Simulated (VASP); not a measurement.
# A vacancy on the La site in a supercell of Lanthanum, part 3 of 4

Aim: the formation energy and local structure of a vacancy on the La site in Lanthanum. The start is a cell from a database of measured crystal structures.

VASP 6.6.1; PBE; plane waves and PAW (La).

So far. Step 2 (The host at zero pressure): The run ended after 5 ionic steps, 0.003 eV below its first step, once forces and stress met EDIFFG = -0.02. Step 3 (The perfect supercell): The host is treated as a metal, as its relaxation found a gap under 0.3 eV or none, and only the neutral defect is run.

### Step 4. The defect cell

System of this step: Lanthanum. The cell holds 35 atoms: 35 La. Its edges and angles: a = 11.237 Å, b = 11.237 Å, c = 12.164 Å, α = 90.0°, β = 90.0°, γ = 120.0°. It derives from La (Lanthanum). Nearest the centre at fractional (0.222, 0.111, 0.250): La31 at 3.73 Å, La22 at 3.73 Å, La21 at 3.73 Å, La30 at 3.73 Å, La27 at 3.73 Å, La18 at 3.73 Å, La1 at 3.75 Å, La2 at 3.75 Å.

The host is treated as a metal, since its gap is under 0.3 eV or closed. The run keeps 12 symmetry operations, which cuts the number of k-points but bars distortions that break them. The atoms relax at the host's fixed cell.

INCAR

```
SYSTEM = La
PREC = Normal
ENCUT = 300
EDIFF = 1E-05
NELM = 120
ISMEAR = 1
SIGMA = 0.2
LREAL = Auto
ALGO = Fast
GGA = PE
NBANDS = 224
LASPH = .TRUE.
LORBIT = 11
LWAVE = .FALSE.
LCHARG = .TRUE.
KPAR = 4
IBRION = 2
NSW = 50
ISIF = 2
EDIFFG = -0.03
POTIM = 0.4
MAXMIX = 40
ISYM = 2
```

POSCAR

```
La
1.0
   11.2371010728      0.0000000000      0.0000000000
   -5.6185505364      9.7316149938      0.0000000000
    0.0000000000      0.0000000000     12.1639394592
La
35
Direct
    0.2222222200      0.4444444400      0.2500000000
    0.2222222200      0.7777777800      0.2500000000
    0.5555555600      0.1111111100      0.2500000000
    0.5555555600      0.4444444400      0.2500000000
    0.5555555600      0.7777777800      0.2500000000
    0.8888888900      0.1111111100      0.2500000000
    0.8888888900      0.4444444400      0.2500000000
    0.8888888900      0.7777777800      0.2500000000
    0.1111111100      0.2222222200      0.7500000000
    0.1111111100      0.5555555600      0.7500000000
    0.1111111100      0.8888888900      0.7500000000
    0.4444444400      0.2222222200      0.7500000000
    0.4444444400      0.5555555600      0.7500000000
    0.4444444400      0.8888888900      0.7500000000
    0.7777777800      0.2222222200      0.7500000000
    0.7777777800      0.5555555600      0.7500000000
    0.7777777800      0.8888888900      0.7500000000
    0.0000000000      0.0000000000      0.5000000000
    0.0000000000      0.3333333300      0.5000000000
    0.0000000000      0.6666666700      0.5000000000
    0.3333333300      0.0000000000      0.5000000000
    0.3333333300      0.3333333300      0.5000000000
    0.3333333300      0.6666666700      0.5000000000
    0.6666666700      0.0000000000      0.5000000000
    0.6666666700      0.3333333300      0.5000000000
    0.6666666700      0.6666666700      0.5000000000
    0.0000000000      0.0000000000      0.0000000000
    0.0000000000      0.3333333300      0.0000000000
    0.0000000000      0.6666666700      0.0000000000
    0.3333333300      0.0000000000      0.0000000000
    0.3333333300      0.3333333300      0.0000000000
    0.3333333300      0.6666666700      0.0000000000
    0.6666666700      0.0000000000      0.0000000000
    0.6666666700      0.3333333300      0.0000000000
    0.6666666700      0.6666666700      0.0000000000
```

KPOINTS

```
Automatic mesh
0
Gamma
4 4 3
0 0 0
```

PAW data sets: La (PBE family, release 64).

Launch:

```bash
> mpirun -np 4 vasp_std
```

Output:

```text
[banner, memory and clock lines left out]
running    4 mpi-ranks, on    1 nodes
 distrk:  each k-point on    1 cores,    4 groups
 distr:  one band on    1 cores,    1 groups

 POSCAR found type information on POSCAR La
 POSCAR found :  1 types and      35 ions
 LDA part: xc-table for (Slater+PW92), standard interpolation
 POSCAR, INCAR and KPOINTS ok, starting setup
 FFT: planning ... GRIDC
 FFT: planning ... GRID_SOFT
 FFT: planning ... GRID
 WAVECAR not read
 entering main loop
       N       E                     dE             d eps       ncg     rms          rms(c)
DAV:   1     0.516802370409E+04    0.51680E+04   -0.86585E+04  3664   0.147E+03
DAV:   2     0.141817324811E+04   -0.37499E+04   -0.36599E+04  5136   0.498E+02
DAV:   3     0.138106889541E+03   -0.12801E+04   -0.12641E+04  5648   0.319E+02
DAV:   4    -0.109302408669E+03   -0.24741E+03   -0.23926E+03  6952   0.141E+02
DAV:   5    -0.156312589237E+03   -0.47010E+02   -0.44588E+02  7168   0.628E+01    0.179E+01
RMM:   6    -0.157743474248E+03   -0.14309E+01   -0.46202E+01  5180   0.318E+01    0.106E+01
RMM:   7    -0.162638428133E+03   -0.48950E+01   -0.53272E+01  5876   0.118E+01    0.369E+00
RMM:   8    -0.165506215309E+03   -0.28678E+01   -0.31487E+01  6776   0.695E+00    0.155E+00
RMM:   9    -0.166508921401E+03   -0.10027E+01   -0.12122E+01  6306   0.520E+00    0.114E+00
RMM:  10    -0.167159515449E+03   -0.65059E+00   -0.65468E+00  6770   0.327E+00    0.101E+00
RMM:  11    -0.167577713266E+03   -0.41820E+00   -0.42057E+00  6856   0.240E+00    0.527E-01
RMM:  12    -0.167873708640E+03   -0.29600E+00   -0.29337E+00  6741   0.190E+00    0.230E-01
RMM:  13    -0.168103788719E+03   -0.23008E+00   -0.23221E+00  6776   0.148E+00    0.424E-01
RMM:  14    -0.168287315915E+03   -0.18353E+00   -0.18294E+00  6862   0.119E+00    0.453E-01
RMM:  15    -0.168441282243E+03   -0.15397E+00   -0.15200E+00  6872   0.102E+00    0.659E-01
RMM:  16    -0.168561506172E+03   -0.12022E+00   -0.12294E+00  6872   0.894E-01    0.551E-01
RMM:  17    -0.168660514399E+03   -0.99008E-01   -0.10373E+00  6856   0.814E-01    0.384E-01
RMM:  18    -0.168745503129E+03   -0.84989E-01   -0.85326E-01  6872   0.696E-01    0.416E-01
RMM:  19    -0.168819489755E+03   -0.73987E-01   -0.73532E-01  6872   0.616E-01    0.526E-01
RMM:  20    -0.168877993592E+03   -0.58504E-01   -0.60890E-01  6873   0.576E-01    0.440E-01
RMM:  21    -0.168929588505E+03   -0.51595E-01   -0.52764E-01  6879   0.519E-01    0.409E-01
RMM:  22    -0.168972939931E+03   -0.43351E-01   -0.44000E-01  6874   0.470E-01    0.392E-01
RMM:  23    -0.169010967713E+03   -0.38028E-01   -0.38361E-01  6354   0.421E-01    0.428E-01
RMM:  24    -0.169041756323E+03   -0.30789E-01   -0.32674E-01  6783   0.461E-01    0.187E-01
RMM:  25    -0.169069885155E+03   -0.28129E-01   -0.28467E-01  6796   0.395E-01    0.958E-02
RMM:  26    -0.169093530342E+03   -0.23645E-01   -0.23701E-01  6822   0.336E-01    0.109E-01
RMM:  27    -0.169114310189E+03   -0.20780E-01   -0.20862E-01  6115   0.301E-01    0.162E-01
WARNING in EDDRMM: call to ZHEGV failed, returncode =   8  4    149
RMM:  28    -0.169131877586E+03   -0.17567E-01   -0.17695E-01  6210   0.282E-01    0.157E-01
RMM:  29    -0.169147420639E+03   -0.15543E-01   -0.15533E-01  5840   0.260E-01    0.194E-01
RMM:  30    -0.169160996540E+03   -0.13576E-01   -0.13447E-01  6658   0.260E-01    0.112E-01
RMM:  31    -0.169172662709E+03   -0.11666E-01   -0.11709E-01  6503   0.223E-01    0.115E-01
RMM:  32    -0.169182707802E+03   -0.10045E-01   -0.10111E-01  5427   0.203E-01    0.130E-01
RMM:  33    -0.169191355081E+03   -0.86473E-02   -0.88412E-02  5476   0.197E-01    0.114E-01
RMM:  34    -0.169198958294E+03   -0.76032E-02   -0.76559E-02  5456   0.181E-01    0.127E-01
RMM:  35    -0.169205632151E+03   -0.66739E-02   -0.67171E-02  5071   0.169E-01    0.143E-01
RMM:  36    -0.169211411464E+03   -0.57793E-02   -0.58270E-02  4918   0.159E-01    0.152E-01
RMM:  37    -0.169216471212E+03   -0.50597E-02   -0.51136E-02  4845   0.149E-01    0.153E-01
RMM:  38    -0.169220893382E+03   -0.44222E-02   -0.44562E-02  4752   0.141E-01    0.161E-01
RMM:  39    -0.169224775677E+03   -0.38823E-02   -0.39087E-02  4623   0.133E-01    0.164E-01
RMM:  40    -0.169228146667E+03   -0.33710E-02   -0.34068E-02  4548   0.127E-01    0.159E-01
WARNING in EDDRMM: call to ZHEGV failed, returncode =   6  3    164
RMM:  41    -0.169231125209E+03   -0.29785E-02   -0.30103E-02  5217   0.125E-01    0.145E-01
RMM:  42    -0.169233775599E+03   -0.26504E-02   -0.26468E-02  4688   0.107E-01    0.146E-01
RMM:  43    -0.169236065092E+03   -0.22895E-02   -0.23177E-02  4363   0.102E-01    0.152E-01
RMM:  44    -0.169238087380E+03   -0.20223E-02   -0.20382E-02  4279   0.959E-02    0.153E-01
RMM:  45    -0.169239853872E+03   -0.17665E-02   -0.17870E-02  4212   0.906E-02    0.153E-01
RMM:  46    -0.169241429202E+03   -0.15753E-02   -0.15833E-02  4224   0.891E-02    0.138E-01
RMM:  47    -0.169242771395E+03   -0.13422E-02   -0.13779E-02  4147   0.848E-02    0.146E-01
RMM:  48    -0.169243972137E+03   -0.12007E-02   -0.12263E-02  4084   0.788E-02    0.151E-01
RMM:  49    -0.169245036343E+03   -0.10642E-02   -0.10645E-02  4058   0.767E-02    0.142E-01
RMM:  50    -0.169245983918E+03   -0.94758E-03   -0.95159E-03  4007   0.730E-02    0.143E-01
RMM:  51    -0.169246861188E+03   -0.87727E-03   -0.85020E-03  4874   0.778E-02    0.113E-01
RMM:  52    -0.169247592171E+03   -0.73098E-03   -0.73555E-03  4063   0.630E-02    0.114E-01
RMM:  53    -0.169248230074E+03   -0.63790E-03   -0.64513E-03  3885   0.596E-02    0.117E-01
RMM:  54    -0.169248804113E+03   -0.57404E-03   -0.56914E-03  3820   0.592E-02    0.116E-01
RMM:  55    -0.169249314658E+03   -0.51054E-03   -0.50323E-03  3766   0.529E-02    0.115E-01
RMM:  56    -0.169249748668E+03   -0.43401E-03   -0.44722E-03  3824   0.580E-02    0.137E-01
RMM:  57    -0.169250113012E+03   -0.36434E-03   -0.40379E-03  3766   0.516E-02    0.161E-01
RMM:  58    -0.169250419333E+03   -0.30632E-03   -0.34807E-03  3657   0.552E-02    0.171E-01
RMM:  59    -0.169250717579E+03   -0.29825E-03   -0.31431E-03  3499   0.478E-02    0.174E-01
RMM:  60    -0.169250958141E+03   -0.24056E-03   -0.26537E-03  3507   0.466E-02    0.178E-01
RMM:  61    -0.169251135993E+03   -0.17785E-03   -0.24383E-03  3954   0.468E-02    0.194E-01
RMM:  62    -0.169251386457E+03   -0.25046E-03   -0.20646E-03  3746   0.368E-02    0.180E-01
RMM:  63    -0.169251591388E+03   -0.20493E-03   -0.18773E-03  3346   0.291E-02    0.173E-01
WARNING in EDDRMM: call to ZHEGV failed, returncode =   6  3    153
RMM:  64    -0.169251729461E+03   -0.13807E-03   -0.16046E-03  3343   0.301E-02    0.180E-01
RMM:  65    -0.169251892269E+03   -0.16281E-03   -0.14400E-03  3282   0.263E-02    0.178E-01
RMM:  66    -0.169251961643E+03   -0.69373E-04   -0.12325E-03  3243   0.284E-02    0.191E-01
RMM:  67    -0.169252059809E+03   -0.98167E-04   -0.11172E-03  3196   0.262E-02    0.185E-01
RMM:  68    -0.169252222895E+03   -0.16309E-03   -0.96317E-04  3192   0.276E-02    0.163E-01
RMM:  69    -0.169252355951E+03   -0.13306E-03   -0.87489E-04  3123   0.281E-02    0.150E-01
RMM:  70    -0.169252452383E+03   -0.96432E-04   -0.72813E-04  3089   0.319E-02    0.141E-01
RMM:  71    -0.169252639762E+03   -0.18738E-03   -0.83013E-04  4212   0.398E-02    0.114E-01
RMM:  72    -0.169252695369E+03   -0.55607E-04   -0.57173E-04  3114   0.248E-02    0.114E-01
RMM:  73    -0.169252755311E+03   -0.59942E-04   -0.54556E-04  2965   0.247E-02    0.114E-01
RMM:  74    -0.169252811330E+03   -0.56019E-04   -0.46968E-04  2980   0.261E-02    0.114E-01
RMM:  75    -0.169252848194E+03   -0.36865E-04   -0.38955E-04  2880   0.227E-02    0.114E-01
RMM:  76    -0.169252900483E+03   -0.52289E-04   -0.44230E-04  4217   0.375E-02    0.714E-02
RMM:  77    -0.169252926297E+03   -0.25814E-04   -0.30539E-04  3072   0.254E-02    0.724E-02
RMM:  78    -0.169252945504E+03   -0.19207E-04   -0.26892E-04  2812   0.237E-02    0.747E-02
RMM:  79    -0.169252968554E+03   -0.23050E-04   -0.22187E-04  2745   0.260E-02    0.752E-02
RMM:  80    -0.169253002472E+03   -0.33918E-04   -0.19089E-04  2744   0.222E-02    0.717E-02
RMM:  81    -0.169253006798E+03   -0.43263E-05   -0.16440E-04  2786   0.250E-02    0.676E-02
RMM:  82    -0.169253023541E+03   -0.16743E-04   -0.12890E-04  2707   0.241E-02    0.674E-02
RMM:  83    -0.169253033276E+03   -0.97356E-05   -0.99197E-05  2643   0.224E-02
   1 F= -.16925303E+03 E0= -.16927216E+03  d E =-.169253E+03
 curvature:   0.00 expect dE= 0.000E+00 dE for cont linesearch  0.000E+00
 trial: gam= 0.00000 g(F)=  0.357E-02 g(S)=  0.000E+00 ort = 0.000E+00 (trialstep = 0.100E+01)
 search vector abs. value=  0.357E-02
 bond charge predicted
       N       E                     dE             d eps       ncg     rms          rms(c)
DAV:   1    -0.169253548343E+03   -0.52480E-03   -0.29174E-01  4584   0.106E+00    0.179E-01
RMM:   2    -0.169259497689E+03   -0.59493E-02   -0.43099E-02  5482   0.698E-01    0.196E-01
RMM:   3    -0.169258139327E+03    0.13584E-02   -0.10033E-02  5787   0.214E-01    0.273E-01
RMM:   4    -0.169257949447E+03    0.18988E-03   -0.23752E-03  5960   0.908E-02    0.177E-01
RMM:   5    -0.169256570241E+03    0.13792E-02   -0.20258E-03  5442   0.116E-01    0.868E-02
RMM:   6    -0.169256215451E+03    0.35479E-03   -0.19516E-03  5756   0.830E-02    0.469E-02
RMM:   7    -0.169256198524E+03    0.16927E-04   -0.25641E-04  4863   0.379E-02    0.608E-02
RMM:   8    -0.169256121576E+03    0.76948E-04   -0.88438E-04  4940   0.670E-02    0.242E-02
RMM:   9    -0.169256190459E+03   -0.68883E-04   -0.68016E-04  5248   0.493E-02    0.197E-02
RMM:  10    -0.169256221396E+03   -0.30937E-04   -0.28369E-04  3832   0.422E-02    0.209E-02
RMM:  11    -0.169256243033E+03   -0.21637E-04   -0.22123E-04  3562   0.338E-02    0.226E-02
RMM:  12    -0.169256256919E+03   -0.13886E-04   -0.13420E-04  3451   0.318E-02    0.239E-02
RMM:  13    -0.169256256569E+03    0.34944E-06   -0.83346E-05  3300   0.247E-02
   2 F= -.16925626E+03 E0= -.16927607E+03  d E =-.322329E-02
[...]
3 F= -.16926408E+03 E0= -.16928403E+03  d E =-.110495E-01
 curvature:  -2.47 expect dE=-0.371E-02 dE for cont linesearch -0.350E-02
 ZBRENT: increasing intervall
 opt :  10.0000  next Energy=  -169.273438 (dE=-0.204E-01)
 bond charge predicted
       N       E                     dE             d eps       ncg     rms          rms(c)
DAV:   1    -0.169173620230E+03    0.90471E-01   -0.10488E+01  4432   0.637E+00    0.986E-01
RMM:   2    -0.169380097179E+03   -0.20648E+00   -0.13011E+00  5372   0.416E+00    0.147E+00
RMM:   3    -0.169384304326E+03   -0.42071E-02   -0.48288E-01  5785   0.145E+00    0.104E+00
RMM:   4    -0.169276896255E+03    0.10741E+00   -0.11384E-01  5182   0.890E-01    0.479E-01
RMM:   5    -0.169274612038E+03    0.22842E-02   -0.47395E-02  6522   0.342E-01    0.349E-01
RMM:   6    -0.169268125729E+03    0.64863E-02   -0.34757E-02  6313   0.285E-01    0.191E-01
RMM:   7    -0.169268025611E+03    0.10012E-03   -0.44918E-02  6125   0.257E-01    0.766E-02
RMM:   8    -0.169269185772E+03   -0.11602E-02   -0.83396E-03  6427   0.135E-01    0.507E-02
RMM:   9    -0.169270247661E+03   -0.10619E-02   -0.12741E-02  6137   0.998E-02    0.427E-02
RMM:  10    -0.169270384265E+03   -0.13660E-03   -0.23828E-03  5897   0.830E-02    0.231E-02
RMM:  11    -0.169270633151E+03   -0.24889E-03   -0.23231E-03  5846   0.678E-02    0.203E-02
RMM:  12    -0.169270753751E+03   -0.12060E-03   -0.90594E-04  5597   0.537E-02    0.183E-02
RMM:  13    -0.169270887336E+03   -0.13359E-03   -0.83327E-04  5376   0.503E-02    0.243E-02
RMM:  14    -0.169270925253E+03   -0.37917E-04   -0.51349E-04  4959   0.442E-02    0.219E-02
RMM:  15    -0.169270935564E+03   -0.10311E-04   -0.58499E-04  4758   0.511E-02    0.120E-02
RMM:  16    -0.169270967243E+03   -0.31679E-04   -0.37850E-04  4490   0.397E-02    0.832E-03
RMM:  17    -0.169271001933E+03   -0.34690E-04   -0.39681E-04  4329   0.432E-02    0.409E-03
RMM:  18    -0.169271025109E+03   -0.23176E-04   -0.23895E-04  4149   0.367E-02    0.259E-03
RMM:  19    -0.169271045369E+03   -0.20261E-04   -0.20289E-04  3905   0.389E-02    0.141E-03
WARNING in EDDRMM: call to ZHEGV failed, returncode =   8  4    184
RMM:  20    -0.169271059374E+03   -0.14005E-04   -0.14043E-04  3757   0.351E-02    0.110E-03
RMM:  21    -0.169271073710E+03   -0.14336E-04   -0.14543E-04  3569   0.372E-02    0.187E-03
RMM:  22    -0.169271082886E+03   -0.91760E-05   -0.96260E-05  3438   0.343E-02
   4 F= -.16927108E+03 E0= -.16929083E+03  d E =-.180496E-01
 curvature:  -6.60 expect dE=-0.254E-02 dE for cont linesearch -0.155E-05
 trial: gam= 0.11574 g(F)=  0.385E-03 g(S)=  0.000E+00 ort =-0.290E-04 (trialstep = 0.280E+01)
 search vector abs. value=  0.426E-03
 reached required accuracy - stopping structural energy minimisation
```

Run time: 31 min. Hardware: 4 MPI ranks of Intel Xeon Platinum 8488C (Sapphire Rapids), shared host; peak memory 3.5 GiB; 2.1 h of CPU time.

[end of part 3 of 4]

[Lines on the potential files, build, host, timing and source positions are cut from VASP's logs without a mark.]

[Logs are printed without paths, hosts, clocks, repeated set-up lines and the standing remarks that a program may print on its own settings, such as how far it seeks lower states.]

[Hosts, paths, dates, database ids (printed as entryN), source tags and the programs' standing remarks are cut or masked in the printed files.]

[In band tables of VASP the shares of atoms and orbitals are scaled to a sum of 1 inside the atoms' spheres.]

[Runs that stopped without an error message from VASP are left out.]
